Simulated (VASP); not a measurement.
# LaInPt: structure and properties in VASP, part 2 of 4

Wanted: the relaxed cell of LaInPt and its properties. The start is a computed cell from the Materials Project.

VASP 6.6.1; AM05; plane waves and PAW (La, In_d, Pt).

Still holding for the runs below: The k-mesh is coarse for a metal.

So far. Step 2 (Full relaxation (AM05)): It ends with a largest force of 0.006 eV/Å and a pressure of 0.00 GPa. The relaxed cell has a = 7.635, c = 4.130 Å (conventional setting).

## 3. Second relaxation

The basis stayed that of the start cell while the cell moved. A rerun from the cell reached resets it; the error of the finite cutoff stays.

Contents of INCAR:

```
SYSTEM = LaInPt
PREC = Accurate
ENCUT = 400
EDIFF = 1E-06
NELM = 100
ISMEAR = 1
SIGMA = 0.2
LREAL = .FALSE.
ALGO = Normal
GGA = AM
NBANDS = 63
LASPH = .TRUE.
LORBIT = 11
LWAVE = .FALSE.
LCHARG = .FALSE.
KPAR = 8
IBRION = 2
NSW = 60
ISIF = 3
EDIFFG = -0.01
```

Contents of POSCAR:

```
LaInPt
1.0
    7.6351507519      0.0000000000      0.0000000000
   -3.8175753760      6.6122345129      0.0000000000
    0.0000000000      0.0000000000      4.1296839806
La In Pt
3 3 3
Direct
    0.4111913270      0.4111913270      0.5000000000
    0.0000000000      0.5888086730      0.5000000000
    0.5888086730      0.0000000000      0.5000000000
    0.7528061841      0.7528061841      0.0000000000
    0.2471938159      0.0000000000      0.0000000000
    0.0000000000      0.2471938159      0.0000000000
    0.6666666700      0.3333333300      0.0000000000
    0.3333333300      0.6666666700      0.0000000000
    0.0000000000      0.0000000000      0.5000000000
```

Contents of KPOINTS:

```
Automatic mesh
0
Gamma
4 4 6
0 0 0
```

PAW data sets: La, In_d and Pt (PBE family, release 64).

The run is started by

```console
> mpirun -np 8 vasp_std
```

The log of the run:

```text
[banner, memory and clock lines left out]
running    8 mpi-ranks, on    1 nodes
 distrk:  each k-point on    1 cores,    8 groups
 distr:  one band on    1 cores,    1 groups

 POSCAR found type information on POSCAR LaInPt
 POSCAR found :  3 types and       9 ions
 [... a notice as in an earlier step ...]

 [... a notice as in an earlier step ...]

 LDA part: xc-table for (Slater+PW92), standard interpolation
 POSCAR, INCAR and KPOINTS ok, starting setup
 FFT: planning ... GRIDC
 FFT: planning ... GRID_SOFT
 FFT: planning ... GRID
 WAVECAR not read
 entering main loop
       N       E                     dE             d eps       ncg     rms          rms(c)
DAV:   1     0.108452870186E+04    0.10845E+04   -0.34096E+04  2016   0.206E+03
DAV:   2     0.271333026141E+03   -0.81320E+03   -0.76518E+03  2056   0.452E+02
DAV:   3     0.130180659961E+02   -0.25831E+03   -0.25002E+03  2728   0.252E+02
DAV:   4    -0.449149260457E+02   -0.57933E+02   -0.55635E+02  3412   0.102E+02
DAV:   5    -0.534422973410E+02   -0.85274E+01   -0.83372E+01  3768   0.380E+01    0.152E+01
DAV:   6    -0.527986123533E+02    0.64368E+00   -0.44997E+01  3312   0.303E+01    0.681E+00
DAV:   7    -0.519974093373E+02    0.80120E+00   -0.83660E+00  3581   0.161E+01    0.404E+00
DAV:   8    -0.520283228027E+02   -0.30913E-01   -0.20367E+00  3536   0.666E+00    0.202E+00
DAV:   9    -0.519616813515E+02    0.66641E-01   -0.49415E-01  3944   0.388E+00    0.726E-01
DAV:  10    -0.519629723348E+02   -0.12910E-02   -0.55249E-02  3784   0.135E+00    0.435E-01
DAV:  11    -0.519630496226E+02   -0.77288E-04   -0.94720E-03  3904   0.599E-01    0.174E-01
DAV:  12    -0.519633803111E+02   -0.33069E-03   -0.28745E-03  3936   0.262E-01    0.817E-02
DAV:  13    -0.519635772087E+02   -0.19690E-03   -0.12308E-03  3920   0.161E-01    0.469E-02
DAV:  14    -0.519636462503E+02   -0.69042E-04   -0.35146E-04  4016   0.844E-02    0.327E-02
DAV:  15    -0.519637056897E+02   -0.59439E-04   -0.59006E-04  3664   0.912E-02    0.182E-02
DAV:  16    -0.519637076797E+02   -0.19901E-05   -0.94078E-05  3584   0.576E-02    0.855E-03
DAV:  17    -0.519637127171E+02   -0.50374E-05   -0.45808E-05  3112   0.231E-02    0.350E-03
DAV:  18    -0.519637127199E+02   -0.27958E-08   -0.10216E-05  2816   0.190E-02    0.502E-03
DAV:  19    -0.519637135997E+02   -0.87979E-06   -0.27716E-06  2112   0.889E-03
   1 F= -.51963714E+02 E0= -.51961540E+02  d E =-.519637E+02
 curvature:   0.00 expect dE= 0.000E+00 dE for cont linesearch  0.000E+00
 trial: gam= 0.00000 g(F)=  0.770E-05 g(S)=  0.238E-04 ort = 0.000E+00 (trialstep = 0.100E+01)
 search vector abs. value=  0.315E-04
 reached required accuracy - stopping structural energy minimisation
```

The job ended after 41 s (8 MPI ranks of Intel Xeon 6975P-C (Granite Rapids), shared host; peak memory 2.9 GiB).

OUTCAR, selected parts (step 3):

```text
  LATTYP: Found a hexagonal cell.
 ALAT       =     7.6351507519
 C/A-ratio  =     0.5408778575

The static configuration has the point symmetry D_3h.

 Found     16 irreducible k-points:

   ENCUT  =  400.0 eV  29.40 Ry    5.42 a.u.  12.45 12.45  6.73*2*pi/ulx,y,z

   NELECT =     102.0000    total number of electrons

 E-fermi :   9.4501

 k-point     1 :       0.0000    0.0000    0.0000
  band No.  band energies     occupation
    ...
     45       6.7592      2.00000
     46       7.2576      2.00000
     47       7.2576      2.00000
     48       7.4718      2.00000
     49       7.4718      2.00000
     50      10.1901     -0.00000
     51      10.1901     -0.00000
     52      10.2258     -0.00000
     53      10.4056     -0.00000
     54      10.5655     -0.00000
    ...

 k-point     2 :       0.2500   -0.0000    0.0000
  band No.  band energies     occupation
    ...
     46       6.7533      2.00000
     47       7.1703      2.00000
     48       8.3701      2.00000
     49       8.6419      2.00000
     50       9.4104      1.32826
     51      10.0116     -0.00053
     52      10.1788     -0.00000
     53      10.3098     -0.00000
     54      10.7492     -0.00000
     55      10.8703     -0.00000
    ...

  Total       -0.0188029     -0.0188029     -0.0611249      0.0000000      0.0000000      0.0000000
  in kB       -0.1444949     -0.1444949     -0.4697275      0.0000000      0.0000000      0.0000000
  external PRESSURE =      -0.2529058 kB  Pullay stress =       0.0000000 kB

  energy-cutoff  :      400.00
  volume of cell :      208.49
      direct lattice vectors                 reciprocal lattice vectors
     7.635150752  0.000000000  0.000000000     0.130973183  0.075617403  0.000000000
    -3.817575376  6.612234513  0.000000000     0.000000000  0.151234805  0.000000000
     0.000000000  0.000000000  4.129683981     0.000000000  0.000000000  0.242149279

 POSITION                                       TOTAL-FORCE (eV/Angst)
 -----------------------------------------------------------------------------------
      1.56975      2.71889      2.06484         0.000813      0.001409     -0.000000
     -2.24782      3.89334      2.06484         0.000813     -0.001409      0.000000
      4.49564      0.00000      2.06484        -0.001626     -0.000000      0.000000
      2.87389      4.97773      0.00000        -0.003554     -0.006156     -0.000000
      1.88736      0.00000      0.00000         0.007108     -0.000000     -0.000000
     -0.94368      1.63450      0.00000        -0.003554      0.006156     -0.000000
      3.81758      2.20408      0.00000        -0.000000     -0.000000     -0.000000
     -0.00000      4.40816      0.00000         0.000000     -0.000000     -0.000000
      0.00000      0.00000      2.06484        -0.000000     -0.000000     -0.000000
 -----------------------------------------------------------------------------------
    total drift:                                0.000000      0.000001      0.000001

  FREE ENERGIE OF THE ION-ELECTRON SYSTEM (eV)
  ---------------------------------------------------
  free  energy   TOTEN  =       -51.9637135997 eV

  energy  without entropy=      -51.9571924167  energy(sigma->0) =      -51.96153987

 total charge
# of ion       s       p       d       f       tot
--------------------------------------------------
    1        2.069   5.608   0.763   0.158   8.597
    2        2.069   5.608   0.763   0.158   8.597
    3        2.069   5.608   0.763   0.158   8.597
    4        0.885   0.755   9.865   0.000  11.505
    5        0.885   0.755   9.865   0.000  11.505
    6        0.885   0.755   9.865   0.000  11.505
    7        0.794   0.391   8.114   0.000   9.299
    8        0.794   0.391   8.114   0.000   9.299
    9        0.729   0.514   8.112   0.000   9.356
--------------------------------------------------
tot         11.178  20.383  56.224   0.473  88.259

[... 4 parts as in an earlier step ...]

[... 7 further parts left out ...]
```

Little changed from the start: no atom moved by 0.005 Å and no cell edge by 0.1 %.

This step gave:

```yaml
free_energy_toten: -51.9637 eV
energy_at_zero_smearing: -51.9615 eV
pressure: -0.02529 GPa
scf_cycles_over_all_ionic_steps: 19
```

It ends with a largest force of 0.007 eV/Å and a pressure of -0.03 GPa. The volume moved by under 0.01 %: the run met its threshold at the first step.

## 4. Single point with fields (AM05)

The relaxed cell gets a fresh self-consistent run, on a basis set for its own volume, to fix the density and to check the remaining stress.

INCAR: that of step 3 with these lines changed.

```diff
@@ -14,7 +14,5 @@
 LWAVE = .FALSE.
-LCHARG = .FALSE.
-KPAR = 8
-IBRION = 2
-NSW = 60
-ISIF = 3
-EDIFFG = -0.01
+LCHARG = .TRUE.
+ISIF = 2
+LELF = .TRUE.
+LVHAR = .TRUE.
```

POSCAR is that of step 3.

KPOINTS is that of step 3.

The run is started by

```console
> mpirun -np 8 vasp_std
```

The log of the run:

```text
[banner, memory and clock lines left out]
running    8 mpi-ranks, on    1 nodes
 distrk:  each k-point on    8 cores,    1 groups
 distr:  one band on    1 cores,    8 groups

 POSCAR found type information on POSCAR LaInPt
 POSCAR found :  3 types and       9 ions
 [... a notice as in an earlier step ...]

 [... a notice as in an earlier step ...]

 LDA part: xc-table for (Slater+PW92), standard interpolation
|                                                                             |
|           W    W    AA    RRRRR   N    N  II  N    N   GGGG   !!!           |
|           W    W   A  A   R    R  NN   N  II  NN   N  G    G  !!!           |
|           W    W  A    A  R    R  N N  N  II  N N  N  G       !!!           |
|           W WW W  AAAAAA  RRRRR   N  N N  II  N  N N  G  GGG   !            |
|           WW  WW  A    A  R   R   N   NN  II  N   NN  G    G                |
|           W    W  A    A  R    R  N    N  II  N    N   GGGG   !!!           |
|                                                                             |
|     The number of bands has been changed from the values supplied in        |
|     The orbitals not found in the WAVECAR file will be initialized with     |
|     random numbers, which is usually adequate. For correlated               |
|     calculations, however, you should redo the groundstate calculation.     |
|     I found NBANDS = 63. Now, NBANDS = 64.                                  |
|                                                                             |

 POSCAR, INCAR and KPOINTS ok, starting setup
 FFT: planning ... GRIDC
 FFT: planning ... GRID_SOFT
 FFT: planning ... GRID
 WAVECAR not read
 entering main loop
       N       E                     dE             d eps       ncg     rms          rms(c)
DAV:   1     0.108120550388E+04    0.10812E+04   -0.33974E+04  2048   0.201E+03
DAV:   2     0.266743587903E+03   -0.81446E+03   -0.76016E+03  2088   0.443E+02
DAV:   3     0.973139380241E+01   -0.25701E+03   -0.24709E+03  2752   0.248E+02
DAV:   4    -0.454858902420E+02   -0.55217E+02   -0.52691E+02  3456   0.974E+01
DAV:   5    -0.535266081862E+02   -0.80407E+01   -0.78221E+01  3880   0.363E+01    0.151E+01
DAV:   6    -0.527769219756E+02    0.74969E+00   -0.42592E+01  3392   0.289E+01    0.670E+00
DAV:   7    -0.519973715578E+02    0.77955E+00   -0.79880E+00  3600   0.157E+01    0.402E+00
DAV:   8    -0.520245834494E+02   -0.27212E-01   -0.19108E+00  3648   0.623E+00    0.195E+00
DAV:   9    -0.519618898088E+02    0.62694E-01   -0.45163E-01  3992   0.378E+00    0.745E-01
DAV:  10    -0.519631391957E+02   -0.12494E-02   -0.52978E-02  3912   0.127E+00    0.469E-01
DAV:  11    -0.519631286188E+02    0.10577E-04   -0.89110E-03  3904   0.586E-01    0.173E-01
DAV:  12    -0.519634007489E+02   -0.27213E-03   -0.27925E-03  4016   0.256E-01    0.765E-02
DAV:  13    -0.519635791521E+02   -0.17840E-03   -0.11409E-03  3920   0.156E-01    0.479E-02
DAV:  14    -0.519636480684E+02   -0.68916E-04   -0.34667E-04  4040   0.821E-02    0.316E-02
DAV:  15    -0.519637057324E+02   -0.57664E-04   -0.56601E-04  3656   0.856E-02    0.203E-02
DAV:  16    -0.519637069955E+02   -0.12631E-05   -0.97478E-05  3504   0.591E-02    0.975E-03
DAV:  17    -0.519637126477E+02   -0.56522E-05   -0.43593E-05  3168   0.228E-02    0.306E-03
DAV:  18    -0.519637124920E+02    0.15576E-06   -0.97051E-06  2776   0.186E-02
   1 F= -.51963712E+02 E0= -.51961539E+02  d E =-.652195E-02
```

The job ended after 32 s (8 MPI ranks; peak memory 1.3 GiB).

Parts of OUTCAR (step 4):

```text
The static configuration has the point symmetry D_3h.

 Found     16 irreducible k-points:

   k-points           NKPTS =     16   k-points in BZ     NKDIM =     16   number of bands    NBANDS=     64

   NELECT =     102.0000    total number of electrons

 E-fermi :   9.4501

 k-point     1 :       0.0000    0.0000    0.0000
  band No.  band energies     occupation
    ...
     45       6.7592      2.00000
     46       7.2576      2.00000
     47       7.2576      2.00000
     48       7.4718      2.00000
     49       7.4718      2.00000
     50      10.1900     -0.00000
     51      10.1900     -0.00000
     52      10.2257     -0.00000
     53      10.4056     -0.00000
     54      10.5655     -0.00000
    ...

 k-point     2 :       0.2500   -0.0000    0.0000
  band No.  band energies     occupation
    ...
     46       6.7533      2.00000
     47       7.1703      2.00000
     48       8.3702      2.00000
     49       8.6419      2.00000
     50       9.4104      1.32827
     51      10.0116     -0.00053
     52      10.1788     -0.00000
     53      10.3097     -0.00000
     54      10.7492     -0.00000
     55      10.8702     -0.00000
    ...

  Total       -0.0075545     -0.0075545     -0.0505292      0.0000000      0.0000000      0.0000000
  in kB       -0.0580545     -0.0580545     -0.3883027      0.0000000      0.0000000      0.0000000
  external PRESSURE =      -0.1681373 kB  Pullay stress =       0.0000000 kB

 POSITION                                       TOTAL-FORCE (eV/Angst)
 -----------------------------------------------------------------------------------
      1.56975      2.71889      2.06484         0.000819      0.001419      0.000000
     -2.24782      3.89334      2.06484         0.000819     -0.001419      0.000000
      4.49564      0.00000      2.06484        -0.001638     -0.000000     -0.000000
      2.87389      4.97773      0.00000        -0.003542     -0.006135      0.000000
      1.88736      0.00000      0.00000         0.007084     -0.000000      0.000000
     -0.94368      1.63450      0.00000        -0.003542      0.006135      0.000000
      3.81758      2.20408      0.00000        -0.000000     -0.000000      0.000000
     -0.00000      4.40816      0.00000        -0.000000     -0.000000      0.000000
      0.00000      0.00000      2.06484        -0.000000     -0.000000      0.000000
 -----------------------------------------------------------------------------------
    total drift:                                0.000000      0.000000      0.000001

  FREE ENERGIE OF THE ION-ELECTRON SYSTEM (eV)
  ---------------------------------------------------
  free  energy   TOTEN  =       -51.9637124920 eV

  energy  without entropy=      -51.9571905408  energy(sigma->0) =      -51.96153851

 total charge
# of ion       s       p       d       f       tot
--------------------------------------------------
    1        2.068   5.608   0.763   0.158   8.597
    2        2.068   5.608   0.763   0.158   8.597
    3        2.068   5.608   0.763   0.158   8.597
    4        0.885   0.755   9.865   0.000  11.505
    5        0.885   0.755   9.865   0.000  11.505
    6        0.885   0.755   9.865   0.000  11.505
    7        0.794   0.391   8.114   0.000   9.299
    8        0.794   0.391   8.114   0.000   9.299
    9        0.729   0.514   8.112   0.000   9.356
--------------------------------------------------
tot         11.178  20.383  56.224   0.473  88.259

[... 7 parts as in an earlier step ...]

[... 5 further parts left out ...]
```

This step gave:

```yaml
scf_cycles: 18
bands: 64
pressure: -0.01681 GPa
```

Valence electrons inside each PAW sphere by angular momentum. Sphere charges, by row:

```
atom  s (e)  p (e)  d (e)  f (e)  tot (e)
 La1  2.068  5.608  0.763  0.158    8.597
 La2  2.068  5.608  0.763  0.158    8.597
 La3  2.068  5.608  0.763  0.158    8.597
 In4  0.885  0.755  9.865      0    11.51
 In5  0.885  0.755  9.865      0    11.51
 In6  0.885  0.755  9.865      0    11.51
 Pt7  0.794  0.391  8.114      0    9.299
 Pt8  0.794  0.391  8.114      0    9.299
 Pt9  0.729  0.514  8.112      0    9.356
```

Electrostatic potential energy in the ac plane at fractional y = 0.000, with atoms of La and In and Pt within 0.2 Å of it. With pseudopotentials it is smooth inside the atoms' cores, unlike the true potential.

Values in eV, 6 rows by 16 columns, each cell a mean:
```
  1  -1 -25 -65 -72 -38  -5   1   0  -1  -1   1   1   1   1   1
-20  -9  -2  -8  -9  -3  -1  -5 -18 -31 -23  -7   0   1  -3 -16
-65 -43  -6   2   2   2  -2 -20 -70 -92 -81 -29  -4  -1 -26 -59
-57 -35  -4   1   2   1  -2 -16 -58 -83 -69 -23  -3   0 -20 -51
 -8  -3  -6 -20 -23  -9  -1  -3  -9 -15 -11  -4   1   2   0  -6
  2  -1 -33 -78 -84 -49  -7   1   1   1   1   1   2   1   1   2
```
Columns run along a (7.6 Å; values clipped at the 3rd and 97th percentile), rows up along c (4.1 Å). Atoms in or near the plane, at fractional coordinates: La at (0.59, 0.50), In at (0.25, 0.00), Pt at (0.00, 0.50).

Valence density in the ac plane at fractional y = 0.000, with atoms of La and In and Pt within 0.2 Å of it. It is the smooth field of the valence electrons, not physical close to the nuclei.

Ten steps, logarithmic in the rise over the least value, from '0' (0 e/Å³) to '9' (11 e/Å³), each cell a mean:
```
112689852100000000111
222467631101110001112
432233211123442101233
654211100245554211345
765210001355455322456
765310001355355422467
664211000255555312356
543222111134553211234
222345421112221001122
112578742100000000111
113699962100000000111
```
Columns run along a (7.6 Å), rows up along c (4.1 Å). Atoms in or near the plane, at fractional coordinates: La at (0.59, 0.50), In at (0.25, 0.00), Pt at (0.00, 0.50).

ELF in the ac plane at fractional y = 0.000, with atoms of La and In and Pt within 0.2 Å of it. It is the smooth field of the valence electrons, not physical close to the nuclei.

Values, 6 rows by 16 columns, each cell a mean:
```
0.25 0.25 0.28 0.14 0.11 0.27 0.29 0.21 0.12 0.11 0.10 0.11 0.20 0.27 0.28 0.26
0.33 0.35 0.32 0.31 0.31 0.30 0.19 0.24 0.54 0.70 0.65 0.31 0.16 0.34 0.35 0.34
0.06 0.18 0.32 0.33 0.34 0.21 0.17 0.70 0.83 0.62 0.78 0.73 0.26 0.38 0.34 0.06
0.10 0.23 0.33 0.33 0.34 0.24 0.16 0.60 0.83 0.73 0.81 0.66 0.23 0.37 0.34 0.13
0.35 0.34 0.31 0.29 0.29 0.31 0.23 0.16 0.34 0.50 0.44 0.18 0.16 0.33 0.34 0.35
0.22 0.22 0.26 0.08 0.06 0.23 0.30 0.25 0.14 0.09 0.09 0.13 0.21 0.26 0.25 0.22
```
Columns run along a (7.6 Å), rows up along c (4.1 Å). Atoms in or near the plane, at fractional coordinates: La at (0.59, 0.50), In at (0.25, 0.00), Pt at (0.00, 0.50).

In this run the pressure is -0.02 GPa, small enough to go on.

[end of part 2 of 4]

[Lines on the potential files, build, host, timing and source positions are cut from VASP's logs without a mark.]

[Logs are printed without paths, hosts, clocks, repeated set-up lines and the standing remarks that a program may print on its own settings, such as how far it seeks lower states.]

[Hosts, paths, dates, database ids (printed as entryN), source tags and the programs' standing remarks are cut or masked in the printed files.]

[A measured line is paired with the nearest computed mode of its activity, which favours agreement.]

[In band tables of VASP the shares of atoms and orbitals are scaled to a sum of 1 inside the atoms' spheres.]
